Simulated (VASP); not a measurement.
# YRh2 (Fd-3m) in VASP: relaxation of cell and atoms with PBEsol

Aim: the relaxation of cell and atoms of YRh2 with PBEsol.

Program: VASP 6.6.1. These are calculated values, not measurements. Logs are shortened: lines on timing, memory, paths and dates and some standing lists are left out, and cuts for length are marked.

### 1 The cell of the first run

It takes space group Fd-3m (No. 227, cubic). Conventional cell: a = 7.498 Å, b = 7.498 Å, c = 7.498 Å, α = 90.00°, β = 90.00°, γ = 90.00°. Within 4.1 Å of Y (site symmetry -43m) lie 12 Rh at 3.11 Å and 4 Y at 3.25 Å. Within 3.5 Å of Rh (site symmetry -3m) lie 6 Rh at 2.65 Å and 6 Y at 3.11 Å.

### 2 Relaxation of cell and atoms, PBEsol

File INCAR:

```
PREC = Accurate
ENCUT = 600
EDIFF = 1E-7
ISMEAR = -1
SIGMA = 0.05
LREAL = F
LASPH = T
NELM = 100
ALGO = Normal
ISIF = 3
LWAVE = F
LCHARG = F
GGA = PS
IBRION = 2
NSW = 70
EDIFFG = -0.005
```

File KPOINTS:

```
regular mesh
0
Gamma
  8 8 8
```

File POSCAR:

```
YRh2
1.0
    0.0000000000      3.7490000000      3.7490000000
    3.7490000000      0.0000000000      3.7490000000
    3.7490000000      3.7490000000      0.0000000000
Y Rh
2 4
Direct
    0.0000000000      0.0000000000      0.0000000000
    0.2500000000      0.2500000000      0.2500000000
    0.6250000000      0.6250000000      0.6250000000
    0.1250000000      0.6250000000      0.6250000000
    0.6250000000      0.6250000000      0.1250000000
    0.6250000000      0.1250000000      0.6250000000
```

Potentials or basis: VASP PAW PBE potentials, release 64 (Y_sv, Rh_pv).

On the command line:

```
> cat potpaw_PBE.64/Y_sv/POTCAR potpaw_PBE.64/Rh_pv/POTCAR > POTCAR
> mpirun -np 1 vasp_std > vasp.out
```

OUTCAR:

```text
PREC = Accurate
   ENCUT = 600
   EDIFF = 1E-7
   ISMEAR = -1
   LREAL = F
   LASPH = T
   NELM = 100
   ISIF = 3
   GGA = PS
   IBRION = 2
   NSW = 70
   EDIFFG = -0.005

 ion  position               nearest neighbor table
   1  0.000  0.000  0.000-   3 3.11   5 3.11   6 3.11   3 3.11   4 3.11   5 3.11   3 3.11   4 3.11
                             6 3.11   4 3.11   5 3.11   6 3.11   2 3.25   2 3.25   2 3.25   2 3.25
   2  0.250  0.250  0.250-   4 3.11   5 3.11   6 3.11   3 3.11   4 3.11   6 3.11   3 3.11   4 3.11
                             5 3.11   3 3.11   5 3.11   6 3.11   1 3.25   1 3.25   1 3.25   1 3.25
   3  0.625  0.625  0.625-   4 2.65   5 2.65   6 2.65   5 2.65   6 2.65   4 2.65   1 3.11   2 3.11
                             1 3.11   2 3.11   1 3.11   2 3.11
   4  0.125  0.625  0.625-   3 2.65   5 2.65   6 2.65   3 2.65   5 2.65   6 2.65   2 3.11   1 3.11
                             1 3.11   2 3.11   2 3.11   1 3.11
   5  0.625  0.625  0.125-   3 2.65   3 2.65   4 2.65   6 2.65   6 2.65   4 2.65   1 3.11   2 3.11
                             1 3.11   2 3.11   1 3.11   2 3.11
   6  0.625  0.125  0.625-   3 2.65   5 2.65   3 2.65   4 2.65   5 2.65   4 2.65   2 3.11   1 3.11
                             2 3.11   2 3.11   1 3.11   1 3.11

  LATTYP: Found a face centered cubic cell.
 ALAT       =     7.4980000000

  Lattice vectors:

 A1 = (   0.0000000000,   3.7490000000,   3.7490000000)
 A2 = (   3.7490000000,   0.0000000000,   3.7490000000)
 A3 = (   3.7490000000,   3.7490000000,   0.0000000000)

Analysis of symmetry for initial positions (statically):
=====================================================================
 Subroutine PRICEL returns:
 Original cell was already a primitive cell.

 Routine SETGRP: Setting up the symmetry group for a
 face centered cubic supercell.

 Subroutine GETGRP returns: Found 48 space group operations
 (whereof 24 operations were pure point group operations)
 out of a pool of 48 trial point group operations.

The static configuration has the point symmetry T_d .
 The point group associated with its full space group is O_h .

Analysis of symmetry for dynamics (positions and initial velocities):
=====================================================================
 Subroutine PRICEL returns:
 Original cell was already a primitive cell.

 Routine SETGRP: Setting up the symmetry group for a
 face centered cubic supercell.

 Subroutine GETGRP returns: Found 48 space group operations
 (whereof 24 operations were pure point group operations)
 out of a pool of 48 trial point group operations.

The dynamic configuration has the point symmetry T_d .
 The point group associated with its full space group is O_h .

 Subroutine INISYM returns: Found 48 space group operations
 (whereof 24 operations are pure point group operations),
 and found     1 'primitive' translations

----------------------------------------------------------------------------------------
[... 118 lines left out ...]
   IALGO  =     38    algorithm
   IMIX   =      4    mixing-type and parameters
     AMIX     =   0.40;   BMIX     =  1.00
     AMIX_MAG =   1.60;   BMIX_MAG =  1.00
  volume/ion in A,a.u.               =      17.56       118.53
  Fermi-wavevector in a.u.,A,eV,Ry     =   1.505754  2.845462 30.848420  2.267295
  Thomas-Fermi vector in A             =   2.616561
   LORBIT       =      0    0 simple, 1 ext, 2 COOP (PROOUT), +10 PAW based schemes
   GGA     = PS    functional components
   LHFCALC =     F    Hartree Fock is set to
   AEXX    =    0.0000 exact exchange contribution
   IVDW    =     0    specifies the selected vdW correction
   LEPSILON=     F    determine dielectric tensor
   LRPA    =     F    only Hartree local field effects (RPA)
 conjugate gradient relaxation of ions
 non-spin polarized calculation
  energy-cutoff  :      600.00
  volume of cell :      105.38
 maximum number of plane-waves:      3543
   NGX = 21   NGY = 21   NGZ = 21

--------------------------------------- Ionic step        1  -------------------------------------------

 number of electron      81.9999991 magnetization

 Free energy of the ion-electron system (eV)
  ---------------------------------------------------
  ext. energy  EPLUGINS =         0.00000000
  ---------------------------------------------------
  free energy    TOTEN  =       -50.56322967 eV

  energy without entropy =      -50.54107965  energy(sigma->0) =      -50.55215466

------------------------ aborting loop because EDIFF is reached ----------------------------------------

  FORCE on cell =-STRESS in cart. coord.  units (eV):
  Direction    XX          YY          ZZ          XY          YZ          ZX
  --------------------------------------------------------------------------------------
  -------------------------------------------------------------------------------------
  Total       -2.4631589     -2.4631589     -2.4631589      0.0000000      0.0000000     -0.0000000
  in kB      -37.4478326    -37.4478326    -37.4478326      0.0000000      0.0000000     -0.0000000
  external PRESSURE =     -37.4478326 kB  Pullay stress =       0.0000000 kB
[... 107 lines left out ...]
--------------------------------------- Ionic step        4  -------------------------------------------

 number of electron      82.0000016 magnetization

 Free energy of the ion-electron system (eV)
  ---------------------------------------------------
  ext. energy  EPLUGINS =         0.00000000
  ---------------------------------------------------
  free energy    TOTEN  =       -50.59154581 eV

  energy without entropy =      -50.57048894  energy(sigma->0) =      -50.58101737

 E-fermi :   8.2720     XC(G=0): -12.6460

 val. band max:        8.2695382156   @ k =   0.2500   0.2500   0.0000
 cond. band min:       8.3629183253   @ k =  -0.3750   0.3750   0.1250
 fundamental gap:      0.0933801097
 Fermi energy:         8.2719754157

 k-point     1 :       0.0000    0.0000    0.0000
  band No.  band energies     occupation
      1     -38.4485      2.00000
      2     -38.0207      2.00000
      3     -38.0207      2.00000
      4     -38.0207      2.00000
      5     -37.8739      2.00000
      6     -37.8739      2.00000
[... 1237 lines left out ...]
     48      10.8952      0.00000
     49      11.4146      0.00000

 [... further k-points ...]

------------------------ aborting loop because EDIFF is reached ----------------------------------------

  FORCE on cell =-STRESS in cart. coord.  units (eV):
  Direction    XX          YY          ZZ          XY          YZ          ZX
  --------------------------------------------------------------------------------------
  -------------------------------------------------------------------------------------
  Total        0.0213984      0.0213984      0.0213984     -0.0000000     -0.0000000      0.0000000
  in kB        0.3328758      0.3328758      0.3328758     -0.0000000     -0.0000000      0.0000000
  external PRESSURE =       0.3328758 kB  Pullay stress =       0.0000000 kB
[... 21 lines left out ...]
  FREE ENERGIE OF THE ION-ELECTRON SYSTEM (eV)
  ---------------------------------------------------
  free  energy   TOTEN  =       -50.5915458054 eV

  energy  without entropy=      -50.5704889422  energy(sigma->0) =      -50.58101737

 reached required accuracy - stopping structural energy minimisation
```

OSZICAR:

```text
N       E                     dE             d eps       ncg     rms          rms(c)
DAV:   1     0.960334948364E+03    0.96033E+03   -0.52806E+04  2842   0.203E+03
[... 47 lines left out ...]
DAV:   2    -0.505918611239E+02    0.92585E-04   -0.41279E-03  3247   0.339E-01    0.232E-01
DAV:   3    -0.505915484534E+02    0.31267E-03   -0.86663E-04  3230   0.148E-01    0.381E-02
DAV:   4    -0.505915416458E+02    0.68076E-05   -0.13125E-04  3751   0.431E-02    0.464E-02
DAV:   5    -0.505915425162E+02   -0.87046E-06   -0.94600E-06  3488   0.118E-02    0.311E-02
DAV:   6    -0.505915440952E+02   -0.15790E-05   -0.12081E-06  3028   0.472E-03    0.130E-02
DAV:   7    -0.505915458842E+02   -0.17890E-05   -0.92136E-07  3672   0.387E-03    0.336E-03
DAV:   8    -0.505915458054E+02    0.78751E-07   -0.54710E-08  1516   0.114E-03
   4 F= -.50591546E+02 E0= -.50581017E+02  d E =-.283161E-01
```

CONTCAR:

```text
YRh2
   1.00000000000000
     0.0000000000000000    3.7204282396915880    3.7204282396915880
     3.7204282396915880   -0.0000000000000000    3.7204282396915880
     3.7204282396915880    3.7204282396915880    0.0000000000000000
  Y               Rh
     2     4
Direct
     1.0000000000000000    0.0000000000000000    1.0000000000000000
     0.2500000000000000    0.2500000000000000    0.2500000000000000
     0.6250000000000000    0.6250000000000000    0.6250000000000000
     0.1250000000000000    0.6250000000000000    0.6250000000000000
     0.6250000000000000    0.6250000000000000    0.1250000000000000
     0.6250000000000000    0.1250000000000000    0.6250000000000000

  0.00000000E+00  0.00000000E+00  0.00000000E+00
  0.00000000E+00  0.00000000E+00  0.00000000E+00
  0.00000000E+00  0.00000000E+00  0.00000000E+00
  0.00000000E+00  0.00000000E+00  0.00000000E+00
  0.00000000E+00  0.00000000E+00  0.00000000E+00
  0.00000000E+00  0.00000000E+00  0.00000000E+00
```

Run time: 10 min. Hardware: 1 thread of Intel Xeon Platinum 8488C (Sapphire Rapids), shared host; peak memory 0.38 GiB.

Results:

* Free energy: -50.5915 eV
* Relaxed volume: 17.17 Å³/atom
* Relaxed cell: a = 5.261 Å, b = 5.261 Å, c = 5.261 Å, α = 60.00°, β = 60.00°, γ = 60.00°
* Space group after relaxing (to 0.1 Å): Fd-3m (No. 227)
* Energy gained by relaxing: 4.7 meV/atom
* Ionic steps: 4
* Pressure after relaxing: 0.0 GPa
* Band gap on the k mesh: zero (bands 41 and 42 overlap by 1.08 eV)

The path:
```csv
step,energy change (eV),largest force (eV/Å),pressure (GPa),volume (Å³)
1,0.0000,0.0000,-3.74,105.38
2,0.0517,0.0000,7.04,99.25
3,-0.0283,0.0000,-0.05,103.04
4,-0.0283,0.0000,0.03,102.99
```

Final structure:
```
Y Rh
1.0
     0.00000    3.72043    3.72043
     3.72043    0.00000    3.72043
     3.72043    3.72043    0.00000
Y Rh
2 4
Cartesian
  3.7204 7.4409 3.7204
  1.8602 1.8602 1.8602
  4.6505 4.6505 4.6505
  4.6505 2.7903 2.7903
  2.7903 2.7903 4.6505
  2.7903 4.6505 2.7903
```

Levels at points of the mesh, in eV from the Fermi level:
```tsv
k point	band 37	band 38	band 39	band 40	band 41	band 42	band 43	band 44	band 45	band 46
(0.00, 0.00, 0.00)	-0.72	-0.72	-0.49	-0.49	0.46	0.46	0.46	1.49	1.49	1.49
(0.50, 0.00, 0.00)	-0.85	-0.84	-0.84	-0.43	-0.43	1.18	1.18	1.49	1.74	1.86
(0.50, 0.50, 0.00)	-1.88	-1.88	-0.68	-0.68	-0.62	-0.62	0.62	0.62	2.31	2.31
```

Caveat: the PAW data sets were made with another functional, which shifts forces and pressure a little.

The gap in the log of VASP goes by the Fermi energy; the results here count the filled bands.